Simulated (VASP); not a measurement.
# Ba2MnMoO6 (Fm-3m) in VASP: single point with r2SCAN

Aim: the single point of Ba2MnMoO6 with r2SCAN.

Program: VASP 6.6.1. These are calculated values, not measurements. Logs are shortened: lines on timing, memory, paths and dates and some standing lists are left out, and cuts for length are marked.

## Step 1: The structure

Symmetry: Fm-3m, No. 225, cubic system. The conventional cell has a = 8.207 Å, b = 8.207 Å, c = 8.207 Å, α = 90.00°, β = 90.00°, γ = 90.00°. Around Mn (site symmetry m-3m) lie 6 O at 2.17 Å. O (site symmetry 4mm) has 1 Mo at 1.93 Å and 1 Mn at 2.17 Å as nearest neighbours. Mo (site symmetry m-3m) is surrounded by 6 O at 1.93 Å. Ba (site symmetry -43m) is surrounded by 12 O at 2.90 Å.

## Step 2: Single point, r2SCAN

POSCAR

```
Ba2MnMoO6
1.0
    0.0000000000      4.1034181400      4.1034181400
    4.1034181400      0.0000000000      4.1034181400
    4.1034181400      4.1034181400      0.0000000000
Mn O Mo Ba
1 6 1 2
Direct
    0.0000000000      0.0000000000      0.0000000000
    0.7357000000      0.2643000000      0.2643000000
    0.2643000000      0.7357000000      0.2643000000
    0.2643000000      0.7357000000      0.7357000000
    0.7357000000      0.2643000000      0.7357000000
    0.2643000000      0.2643000000      0.7357000000
    0.7357000000      0.7357000000      0.2643000000
    0.5000000000      0.5000000000      0.5000000000
    0.2500000000      0.2500000000      0.2500000000
    0.7500000000      0.7500000000      0.7500000000
```

INCAR.step1

```
SYSTEM = Ba2MnMoO6
PREC = Accurate ; ENCUT = 520
ISMEAR = -1 ; SIGMA = 0.0252
LREAL = .False. ; LASPH = .True.
NELM = 100 ; NBANDS = 52
GGA = PE ; ALGO = Normal
EDIFF = 1E-4 ; LWAVE = .True.
LCHARG = .False.
```

INCAR.step2

```
SYSTEM = Ba2MnMoO6
PREC = Accurate ; ENCUT = 520
EDIFF = 1E-7 ; ISMEAR = -1
SIGMA = 0.0252 ; LREAL = .False.
LASPH = .True. ; NELM = 100
ALGO = Normal ; ISIF = 2
LWAVE = .False. ; LCHARG = .False.
METAGGA = R2SCAN ; LMIXTAU = .True.
NBANDS = 52 ; ISTART = 1
```

KPOINTS

```
Automatic mesh
0
Gamma
  7 7 7
  0 0 0
```

Potentials or basis: VASP PAW PBE potentials, release 64 (Mn_pv, O, Mo_sv, Ba_sv).

Launch:

```
$ cat potpaw_PBE.64/Mn_pv/POTCAR potpaw_PBE.64/O/POTCAR potpaw_PBE.64/Mo_sv/POTCAR potpaw_PBE.64/Ba_sv/POTCAR > POTCAR
$ cp INCAR.step1 INCAR
$ mpirun -np 1 vasp_std > vasp.out
$ cp INCAR.step2 INCAR
$ mpirun -np 1 vasp_std > vasp.out
```

OUTCAR:

```text
SYSTEM = Ba2MnMoO6
   PREC = Accurate
   ENCUT = 520
   EDIFF = 1E-7
   ISMEAR = -1
   LREAL = .False.
   LASPH = .True.
   NELM = 100
   ISIF = 2
   METAGGA = R2SCAN
   ISTART = 1

 ion  position               nearest neighbor table
   1  0.000  0.000  0.000-   2 2.17   3 2.17   4 2.17   5 2.17   6 2.17   7 2.17   9 3.55  10 3.55
                            10 3.55  10 3.55  10 3.55   9 3.55   9 3.55   9 3.55
   2  0.736  0.264  0.264-   8 1.93   1 2.17   9 2.90   9 2.90  10 2.90  10 2.90
   3  0.264  0.736  0.264-   8 1.93   1 2.17   9 2.90   9 2.90  10 2.90  10 2.90
   4  0.264  0.736  0.736-   8 1.93   1 2.17   9 2.90   9 2.90  10 2.90  10 2.90
   5  0.736  0.264  0.736-   8 1.93   1 2.17   9 2.90   9 2.90  10 2.90  10 2.90
   6  0.264  0.264  0.736-   8 1.93   1 2.17   9 2.90   9 2.90  10 2.90  10 2.90
   7  0.736  0.736  0.264-   8 1.93   1 2.17   9 2.90   9 2.90  10 2.90  10 2.90
   8  0.500  0.500  0.500-   2 1.93   3 1.93   4 1.93   5 1.93   6 1.93   7 1.93   9 3.55  10 3.55
                             9 3.55   9 3.55   9 3.55  10 3.55  10 3.55  10 3.55
   9  0.250  0.250  0.250-   2 2.90   3 2.90   6 2.90   4 2.90   5 2.90   6 2.90   3 2.90   4 2.90
                             7 2.90   2 2.90   5 2.90   7 2.90   8 3.55   1 3.55   1 3.55   8 3.55
  10  0.750  0.750  0.750-   3 2.90   4 2.90   6 2.90   2 2.90   5 2.90   6 2.90   2 2.90   3 2.90
                             7 2.90   4 2.90   5 2.90   7 2.90   1 3.55   8 3.55   8 3.55   8 3.55

  LATTYP: Found a face centered cubic cell.
 ALAT       =     8.2068362800

  Lattice vectors:

 A1 = (   0.0000000000,   4.1034181400,   4.1034181400)
 A2 = (   4.1034181400,   0.0000000000,   4.1034181400)
 A3 = (   4.1034181400,   4.1034181400,   0.0000000000)

Analysis of symmetry for initial positions (statically):
=====================================================================
 Subroutine PRICEL returns:
 Original cell was already a primitive cell.

 Routine SETGRP: Setting up the symmetry group for a
 face centered cubic supercell.

 Subroutine GETGRP returns: Found 48 space group operations
 (whereof 48 operations were pure point group operations)
 out of a pool of 48 trial point group operations.

The static configuration has the point symmetry O_h .

Analysis of symmetry for dynamics (positions and initial velocities):
=====================================================================
 Subroutine PRICEL returns:
 Original cell was already a primitive cell.

 Routine SETGRP: Setting up the symmetry group for a
 face centered cubic supercell.
[... 125 lines left out ...]
   TEBEG  =    0.0;   TEEND  =   0.0 temperature during run
   PSTRESS=    0.0 pullay stress
   NELECT =      83.0000    total number of electrons
   NUPDOWN=      -1.0000    fix difference up-down
   EMIN   =  10.00;   EMAX   =-10.00  energy-range for DOS
   EFERMI =   0.00;   METHOD = LEGACY
   ISMEAR =    -1;   SIGMA  =   0.03  broadening in eV -4-tet -1-fermi 0-gaus
   EFERMI_NEDOS =   21; number of points for ismear=-14 and -15
   IALGO  =     38    algorithm
   IMIX   =      4    mixing-type and parameters
     AMIX     =   0.40;   BMIX     =  1.00
     AMIX_MAG =   1.60;   BMIX_MAG =  1.00
  volume/ion in A,a.u.               =      13.82        93.25
  Fermi-wavevector in a.u.,A,eV,Ry     =   1.381270  2.610221 25.958629  1.907905
  Thomas-Fermi vector in A             =   2.506069
   LORBIT       =      0    0 simple, 1 ext, 2 COOP (PROOUT), +10 PAW based schemes
   METAGGA = R2SCAN    functional components
   LHFCALC =     F    Hartree Fock is set to
   AEXX    =    0.0000 exact exchange contribution
   IVDW    =     0    specifies the selected vdW correction
   LEPSILON=     F    determine dielectric tensor
   LRPA    =     F    only Hartree local field effects (RPA)
 non-spin polarized calculation
  energy-cutoff  :      520.00
  volume of cell :      138.19
 maximum number of plane-waves:      3732
 NGX is ok and might be reduce to    48
   NGX = 21   NGY = 21   NGZ = 21

 number of electron      83.0000012 magnetization

 Free energy of the ion-electron system (eV)
  ---------------------------------------------------
  ext. energy  EPLUGINS =         0.00000000
  ---------------------------------------------------
  free energy    TOTEN  =      -153.55649109 eV

  energy without entropy =     -153.53418933  energy(sigma->0) =     -153.54534021

 E-fermi :   4.8839     XC(G=0): -11.6368

 val. band max:        4.8838501065   @ k =   0.4286   0.2857   0.0000
 cond. band min:       4.8843432609   @ k =  -0.4286   0.4286   0.1429
 fundamental gap:      0.0004931544
 Fermi energy:         4.8839240069

 k-point     1 :       0.0000    0.0000    0.0000
  band No.  band energies     occupation
      1     -60.2872      2.00000
      2     -44.6903      2.00000
      3     -44.6900      2.00000
      4     -44.6879      2.00000
      5     -33.6677      2.00000
      6     -33.6677      2.00000
[... 1089 lines left out ...]
     51      10.9258      0.00000
     52      11.4325      0.00000

------------------------ aborting loop because EDIFF is reached ----------------------------------------

  FORCE on cell =-STRESS in cart. coord.  units (eV):
  Direction    XX          YY          ZZ          XY          YZ          ZX
  --------------------------------------------------------------------------------------
  -------------------------------------------------------------------------------------
  Total       -6.5998376     -6.5998376     -6.5998376      0.0000000     -0.0000000      0.0000000
  in kB      -76.5202738    -76.5202738    -76.5202738      0.0000000     -0.0000000      0.0000000
  external PRESSURE =     -76.5202738 kB  Pullay stress =       0.0000000 kB

 VOLUME and BASIS-vectors are now :
 -----------------------------------------------------------------------------
  energy-cutoff  :      520.00
  volume of cell :      138.19
      direct lattice vectors                 reciprocal lattice vectors
     0.000000000  4.103418140  4.103418140    -0.121849634  0.121849634  0.121849634
     4.103418140  0.000000000  4.103418140     0.121849634 -0.121849634  0.121849634
     4.103418140  4.103418140  0.000000000     0.121849634  0.121849634 -0.121849634

 POSITION                                       TOTAL-FORCE (eV/Angst)
 -----------------------------------------------------------------------------------
      0.00000      0.00000      0.00000        -0.000000     -0.000000      0.000000
      2.16907      4.10342      4.10342        -1.335014     -0.000000      0.000000
      4.10342      2.16907      4.10342        -0.000000     -1.335014      0.000000
      6.03777      4.10342      4.10342         1.335014     -0.000000      0.000000
      4.10342      6.03777      4.10342        -0.000000      1.335014      0.000000
      4.10342      4.10342      2.16907        -0.000000     -0.000000     -1.335014
      4.10342      4.10342      6.03777        -0.000000     -0.000000      1.335014
      4.10342      4.10342      4.10342        -0.000000     -0.000000      0.000000
      2.05171      2.05171      2.05171        -0.000000     -0.000000      0.000000
      6.15513      6.15513      6.15513        -0.000000      0.000000      0.000000
 -----------------------------------------------------------------------------------
    total drift:                               -0.000000      0.000000      0.000000

  FREE ENERGIE OF THE ION-ELECTRON SYSTEM (eV)
  ---------------------------------------------------
  free  energy   TOTEN  =      -153.5564910896 eV

  energy  without entropy=     -153.5341893329  energy(sigma->0) =     -153.54534021
```

Wall time 9.6 min (1 thread of Intel Xeon Platinum 8488C (Sapphire Rapids), shared host); peak memory 0.45 GiB.

What came out:

```yaml
Free_energy: -153.5565 eV
Pressure: -7.7 GPa
Largest_force: 1.335 eV/Å
Band_gap_on_the_k_mesh: none (metal or under the smearing width)
```

Forces in eV/Å, atoms in the order of the input:
```
Mn   0.000  0.000  0.000
O   -1.335  0.000  0.000
O    0.000 -1.335  0.000
O    1.335  0.000  0.000
O    0.000  1.335  0.000
O    0.000  0.000 -1.335
O    0.000  0.000  1.335
Mo   0.000  0.000  0.000
Ba   0.000  0.000  0.000
Ba   0.000  0.000  0.000
```

Caveat: the PAW data sets were made with another functional, which shifts forces and pressure a little; an odd number of electrons without spin polarisation forces a metal; a magnetic or distorted state may lie lower; the run has no spin polarisation; semilocal functionals often make such compounds metallic where correlation or magnetic order opens a gap, which also shifts bond lengths. Spin-orbit coupling is left out, which matters for the levels of Ba.
